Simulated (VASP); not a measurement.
# RbFeCl3 (Pm-3m) in VASP: further runs, part 2 of 2

VASP 6.6.1. The steps go on from the part before.

## Step 3: Single point, LDA, collinear spin, typed start

INCAR

```
PREC = Accurate
ENCUT = 520
EDIFF = 1E-7
ISMEAR = -1
SIGMA = 0.1
LREAL = False
LASPH = True
NELM = 150
ALGO = Normal
ISIF = 2
LWAVE = False
LCHARG = False
ISPIN = 2
MAGMOM = 0 2.4 0 0 0
LORBIT = 11
LMAXMIX = 4
NBANDS = 31
```

KPOINTS

```
regular mesh
0
Gamma
  4 4 4
```

POSCAR

```
RbFeCl3
1.0
    4.9301220000      0.0000000000      0.0000000000
    0.0000000000      4.9301220000      0.0000000000
    0.0000000000      0.0000000000      4.9301220000
Rb Fe Cl
1 1 3
Direct
    0.5000000000      0.5000000000      0.5000000000
    0.0000000000      0.0000000000      0.0000000000
    0.5000000000      0.0000000000      0.0000000000
    0.0000000000      0.5000000000      0.0000000000
    0.0000000000      0.0000000000      0.5000000000
```

Potentials or basis: VASP PAW LDA potentials, release 64 (Rb_sv, Fe, Cl).

Launch:

```console
cat potpaw_LDA.64/Rb_sv/POTCAR potpaw_LDA.64/Fe/POTCAR potpaw_LDA.64/Cl/POTCAR > POTCAR
mpirun -np 1 vasp_std > vasp.out
```

OUTCAR:

```text
PREC = Accurate
   ENCUT = 520
   EDIFF = 1E-7
   ISMEAR = -1
   LREAL = False
   LASPH = True
   NELM = 150
   ISIF = 2
   ISPIN = 2
   LORBIT = 11

 ion  position               nearest neighbor table
   1  0.500  0.500  0.500-   3 3.49   4 3.49   5 3.49   3 3.49   4 3.49   3 3.49   5 3.49   3 3.49
                             4 3.49   5 3.49   4 3.49   5 3.49   2 4.27   2 4.27   2 4.27   2 4.27
   2  0.000  0.000  0.000-   3 2.47   4 2.47   5 2.47   5 2.47   4 2.47   3 2.47   1 4.27   1 4.27
                             1 4.27   1 4.27   1 4.27   1 4.27   1 4.27   1 4.27
   3  0.500  0.000  0.000-   2 2.47   2 2.47   1 3.49   1 3.49   1 3.49   1 3.49
   4  0.000  0.500  0.000-   2 2.47   2 2.47   1 3.49   1 3.49   1 3.49   1 3.49
   5  0.000  0.000  0.500-   2 2.47   2 2.47   1 3.49   1 3.49   1 3.49   1 3.49

  LATTYP: Found a simple cubic cell.
 ALAT       =     4.9301220000

  Lattice vectors:

 A1 = (   4.9301220000,   0.0000000000,   0.0000000000)
[... 879 lines left out ...]
  --------------------------------------------------------------------------------------
  -------------------------------------------------------------------------------------
  Total       -2.8013816     -2.8013816     -2.8013816     -0.0000000     -0.0000000     -0.0000000
  in kB      -37.4550044    -37.4550044    -37.4550044     -0.0000000     -0.0000000     -0.0000000
  external PRESSURE =     -37.4550044 kB  Pullay stress =       0.0000000 kB

 VOLUME and BASIS-vectors are now :
 -----------------------------------------------------------------------------
  energy-cutoff  :      520.00
  volume of cell :      119.83
      direct lattice vectors                 reciprocal lattice vectors
     4.930122000  0.000000000  0.000000000     0.202834737  0.000000000  0.000000000
     0.000000000  4.930122000  0.000000000     0.000000000  0.202834737  0.000000000
     0.000000000  0.000000000  4.930122000     0.000000000  0.000000000  0.202834737

 POSITION                                       TOTAL-FORCE (eV/Angst)
 -----------------------------------------------------------------------------------
      2.46506      2.46506      2.46506         0.000000      0.000000      0.000000
      0.00000      0.00000      0.00000         0.000000      0.000000      0.000000
      2.46506      0.00000      0.00000         0.000000      0.000000      0.000000
      0.00000      2.46506      0.00000         0.000000      0.000000      0.000000
      0.00000      0.00000      2.46506         0.000000      0.000000      0.000000
 -----------------------------------------------------------------------------------
    total drift:                                0.000000      0.000000     -0.000000

  FREE ENERGIE OF THE ION-ELECTRON SYSTEM (eV)
  ---------------------------------------------------
  free  energy   TOTEN  =       -22.8582699098 eV

  energy  without entropy=      -22.7062766850  energy(sigma->0) =      -22.78227330

 total charge

# of ion       s       p       d       tot
------------------------------------------
    1        1.935   5.335   0.020   7.290
    2        0.276   0.302   6.073   6.650
    3        1.590   3.511   0.000   5.100
    4        1.590   3.511   0.000   5.100
    5        1.590   3.511   0.000   5.100
--------------------------------------------------
tot          6.980  16.169   6.093  29.241

 magnetization (x)

# of ion       s       p       d       tot
------------------------------------------
    1        0.000   0.001   0.000   0.001
    2        0.029   0.029   3.377   3.435
    3        0.008   0.087   0.000   0.095
    4        0.008   0.087   0.000   0.095
    5        0.008   0.087   0.000   0.095
--------------------------------------------------
tot          0.055   0.290   3.377   3.722
```

OSZICAR:

```text
N       E                     dE             d eps       ncg     rms          rms(c)
DAV:   1     0.306115196568E+03    0.30612E+03   -0.16021E+04  1240   0.112E+03
DAV:   2     0.106581464484E+02   -0.29546E+03   -0.27412E+03  1384   0.263E+02
DAV:   3    -0.227363496179E+02   -0.33394E+02   -0.32829E+02  1628   0.102E+02
DAV:   4    -0.243663534778E+02   -0.16300E+01   -0.16223E+01  1996   0.206E+01
DAV:   5    -0.244177880787E+02   -0.51435E-01   -0.51420E-01  1743   0.291E+00    0.147E+01
DAV:   6    -0.234135846497E+02    0.10042E+01   -0.16051E+01  1641   0.383E+01    0.171E+01
DAV:   7    -0.228722013161E+02    0.54138E+00   -0.25545E+00  1636   0.292E+01    0.753E+00
DAV:   8    -0.228828908879E+02   -0.10690E-01   -0.26669E-01  1753   0.298E+00    0.412E+00
DAV:   9    -0.228487463032E+02    0.34145E-01   -0.72466E-02  1831   0.498E+00    0.151E+00
DAV:  10    -0.228601897941E+02   -0.11443E-01   -0.30031E-02  1713   0.247E+00    0.429E-01
DAV:  11    -0.228580745575E+02    0.21152E-02   -0.79900E-03  1785   0.141E+00    0.229E-01
DAV:  12    -0.228582878276E+02   -0.21327E-03   -0.15913E-03  1686   0.341E-01    0.968E-02
DAV:  13    -0.228582719322E+02    0.15895E-04   -0.49302E-05  1903   0.109E-01    0.430E-02
DAV:  14    -0.228582693276E+02    0.26046E-05   -0.14726E-05  1815   0.351E-02    0.213E-02
DAV:  15    -0.228582698189E+02   -0.49137E-06   -0.47890E-06  1924   0.163E-02    0.539E-03
DAV:  16    -0.228582699098E+02   -0.90884E-07   -0.27927E-07  1409   0.493E-03
   1 F= -.22858270E+02 E0= -.22782273E+02  d E =-.151993E+00  mag=     3.9229
```

It took 31 s on 1 thread of Intel Xeon 6975P-C (Granite Rapids), shared host; peak memory 0.24 GiB.

What came out:

```
Free energy                                           : -22.8583 eV
Pressure                                              : -3.7 GPa
Band gap on the k mesh                                : none (metal or under the smearing width)
Net moment                                            : 3.92 μB per cell
Site moments                                          : Rb +0.00; Fe +3.44; Cl +0.10 μB
Valence electrons inside the program's atomic spheres : Rb 7.29; Fe 6.65; Cl 5.10
```

Caveat: a cell with one magnetic atom can't hold antiferromagnetic order, which such compounds often take; semilocal functionals often make such compounds metallic where correlation or magnetic order opens a gap, which also shifts bond lengths. With open d or f shells a metallic result of LDA can be an artefact of self-interaction; +U or a hybrid may open a gap.

## Step 4: Single point, BLYP, collinear spin, typed start

INCAR

```
SYSTEM = RbFeCl3
PREC = Accurate
ENCUT = 520
EDIFF = 1E-6
ISMEAR = -1
SIGMA = 0.1
LREAL = .FALSE.
LASPH = .TRUE.
NELM = 150
ALGO = Normal
ISIF = 2
LWAVE = .FALSE.
LCHARG = .TRUE.
ISPIN = 2
MAGMOM = 0 2.4 0 0 0
LORBIT = 11
LMAXMIX = 4
GGA = B5
ALDAX = 1.0
AGGAX = 1.0
AGGAC = 1.0
ALDAC = 0.0
LELF = .TRUE.
LVHAR = .TRUE.
NBANDS = 31
```

KPOINTS

```
regular mesh
0
G
  4 4 4
  0 0 0
```

POSCAR is that of step 3.

Potentials or basis: VASP PAW PBE potentials, release 64 (Rb_sv, Fe, Cl).

Launch:

```console
cat potpaw_PBE.64/Rb_sv/POTCAR potpaw_PBE.64/Fe/POTCAR potpaw_PBE.64/Cl/POTCAR > POTCAR
mpirun -np 1 vasp_std > vasp.out
```

OUTCAR:

```text
SYSTEM = RbFeCl3
   PREC = Accurate
   ENCUT = 520
   EDIFF = 1E-6
   ISMEAR = -1
   LREAL = .FALSE.
   LASPH = .TRUE.
   NELM = 150
   ISIF = 2
   ISPIN = 2
   LORBIT = 11
   GGA = B5

 ion  position               nearest neighbor table
   1  0.500  0.500  0.500-   3 3.49   4 3.49   5 3.49   3 3.49   4 3.49   3 3.49   5 3.49   3 3.49
                             4 3.49   5 3.49   4 3.49   5 3.49   2 4.27   2 4.27   2 4.27   2 4.27
   2  0.000  0.000  0.000-   3 2.47   4 2.47   5 2.47   5 2.47   4 2.47   3 2.47   1 4.27   1 4.27
                             1 4.27   1 4.27   1 4.27   1 4.27   1 4.27   1 4.27
   3  0.500  0.000  0.000-   2 2.47   2 2.47   1 3.49   1 3.49   1 3.49   1 3.49
   4  0.000  0.500  0.000-   2 2.47   2 2.47   1 3.49   1 3.49   1 3.49   1 3.49
   5  0.000  0.000  0.500-   2 2.47   2 2.47   1 3.49   1 3.49   1 3.49   1 3.49

  LATTYP: Found a simple cubic cell.
 ALAT       =     4.9301220000

  Lattice vectors:

 A1 = (   4.9301220000,   0.0000000000,   0.0000000000)
 A2 = (   0.0000000000,   4.9301220000,   0.0000000000)
 A3 = (   0.0000000000,   0.0000000000,   4.9301220000)

[... 877 lines left out ...]
  -------------------------------------------------------------------------------------
  Total        2.8218798      2.8218798      2.8218798     -0.0000000     -0.0000000     -0.0000000
  in kB       37.7290697     37.7290697     37.7290697     -0.0000000     -0.0000000     -0.0000000
  external PRESSURE =      37.7290697 kB  Pullay stress =       0.0000000 kB

 VOLUME and BASIS-vectors are now :
 -----------------------------------------------------------------------------
  energy-cutoff  :      520.00
  volume of cell :      119.83
      direct lattice vectors                 reciprocal lattice vectors
     4.930122000  0.000000000  0.000000000     0.202834737  0.000000000  0.000000000
     0.000000000  4.930122000  0.000000000     0.000000000  0.202834737  0.000000000
     0.000000000  0.000000000  4.930122000     0.000000000  0.000000000  0.202834737

 POSITION                                       TOTAL-FORCE (eV/Angst)
 -----------------------------------------------------------------------------------
      2.46506      2.46506      2.46506         0.000000      0.000000      0.000000
      0.00000      0.00000      0.00000         0.000000      0.000000      0.000000
      2.46506      0.00000      0.00000         0.000000      0.000000      0.000000
      0.00000      2.46506      0.00000         0.000000      0.000000      0.000000
      0.00000      0.00000      2.46506         0.000000      0.000000      0.000000
 -----------------------------------------------------------------------------------
    total drift:                                0.000000      0.000000     -0.000000

  FREE ENERGIE OF THE ION-ELECTRON SYSTEM (eV)
  ---------------------------------------------------
  free  energy   TOTEN  =       -18.8687296064 eV

  energy  without entropy=      -18.7319264552  energy(sigma->0) =      -18.80032803

 total charge

# of ion       s       p       d       tot
------------------------------------------
    1        1.937   5.394   0.019   7.349
    2        0.265   0.289   6.072   6.626
    3        1.610   3.567   0.000   5.176
    4        1.610   3.567   0.000   5.176
    5        1.610   3.567   0.000   5.176
--------------------------------------------------
tot          7.031  16.384   6.090  29.505

 magnetization (x)

# of ion       s       p       d       tot
------------------------------------------
    1        0.000   0.001  -0.000   0.001
    2        0.028   0.026   3.458   3.513
    3        0.009   0.089   0.000   0.099
    4        0.009   0.089   0.000   0.099
    5        0.009   0.089   0.000   0.099
--------------------------------------------------
tot          0.057   0.295   3.458   3.810
```

stdout:

```text
POSCAR found type information on POSCAR RbFeCl
 POSCAR found :  3 types and       5 ions
 scaLAPACK will be used
 -----------------------------------------------------------------------------
|                                                                             |
|                                                                             |
|     You enforced a specific xc type in the INCAR file but a different       |
|     I HOPE YOU KNOW WHAT YOU ARE DOING!                                     |
|                                                                             |
 -----------------------------------------------------------------------------

 LDA part: xc-table for (Slater(with rela. corr.)+VWN5), standard interpolation
 POSCAR, INCAR and KPOINTS ok, starting setup
 FFT: planning ... GRIDC
 FFT: planning ... GRID_SOFT
 FFT: planning ... GRID
 WAVECAR not read
 entering main loop
```

Wall time 51 s (1 thread of Intel Xeon 6975P-C (Granite Rapids), shared host); peak memory 0.3 GiB.

Results:

```yaml
Free_energy: -18.8687 eV
Pressure: 3.8 GPa
Band_gap_on_the_k_mesh: none (metal or under the smearing width)
Net_moment: 3.98 μB per cell
Site_moments: Rb +0.00; Fe +3.51; Cl +0.10 μB
Valence_electrons_inside_the_program's_atomic_spheres: Rb 7.35; Fe 6.63; Cl 5.18
```

Levels at points of the mesh, in eV from the Fermi level:
Spin up:
| k point | band 18 | band 19 | band 20 | band 21 | band 22 | band 23 | band 24 | band 25 |
| --- | --- | --- | --- | --- | --- | --- | --- | --- |
| (0.00, 0.00, 0.00) | -2.87 | -2.48 | -2.48 | -2.48 | 2.02 | 3.97 | 4.90 | 4.90 |
| (0.50, 0.00, 0.00) | -2.72 | -2.20 | -2.20 | -2.02 | 4.71 | 5.80 | 6.38 | 6.47 |
| (0.50, 0.50, 0.00) | -2.26 | -2.26 | -2.12 | -0.29 | 6.62 | 6.62 | 6.74 | 7.03 |
| (0.50, 0.50, 0.50) | -2.09 | -2.09 | -0.28 | -0.28 | 5.07 | 5.07 | 5.07 | 5.27 |
Spin down:
| k point | band 13 | band 14 | band 15 | band 16 | band 17 | band 18 | band 19 | band 20 |
| --- | --- | --- | --- | --- | --- | --- | --- | --- |
| (0.00, 0.00, 0.00) | -2.77 | -2.36 | -2.36 | -2.36 | -0.40 | -0.40 | -0.40 | 0.36 |
| (0.50, 0.00, 0.00) | -3.31 | -3.04 | -2.60 | -2.60 | -0.38 | 0.20 | 0.20 | 0.36 |
| (0.50, 0.50, 0.00) | -3.45 | -3.11 | -3.11 | -2.01 | 0.20 | 0.20 | 0.36 | 0.56 |
| (0.50, 0.50, 0.50) | -4.12 | -1.98 | -1.98 | -1.98 | 0.40 | 0.40 | 0.40 | 2.37 |

Caveat: the PAW data sets were made with another functional, which shifts forces and pressure a little; a cell with one magnetic atom can't hold antiferromagnetic order, which such compounds often take; semilocal functionals often make such compounds metallic where correlation or magnetic order opens a gap, which also shifts bond lengths.

## Step 5: Overview

```csv
level,potentials or basis,gap on the mesh (eV),pressure (GPa),moment (μB)
PBEsol,"VASP PAW PBE potentials, release 64 (Rb_sv, Fe, Cl)",none,-1.2,3.99
LDA,"VASP PAW LDA potentials, release 64 (Rb_sv, Fe, Cl)",none,-3.7,3.92
BLYP,"VASP PAW PBE potentials, release 64 (Rb_sv, Fe, Cl)",none,3.8,3.98
```

Alike in all rows: task single point; spin collinear, typed start; cell as given; k mesh 4 × 4 × 4; cutoff (eV) 520; smearing fermi-dirac 0.1 eV.

Caveats: a cell with one magnetic atom can't hold antiferromagnetic order, which such compounds often take; semilocal functionals often make such compounds metallic where correlation or magnetic order opens a gap, which also shifts bond lengths; the PAW data sets were made with another functional, which shifts forces and pressure a little (some runs).

Absolute energies hang on the potentials; compare differences alone.
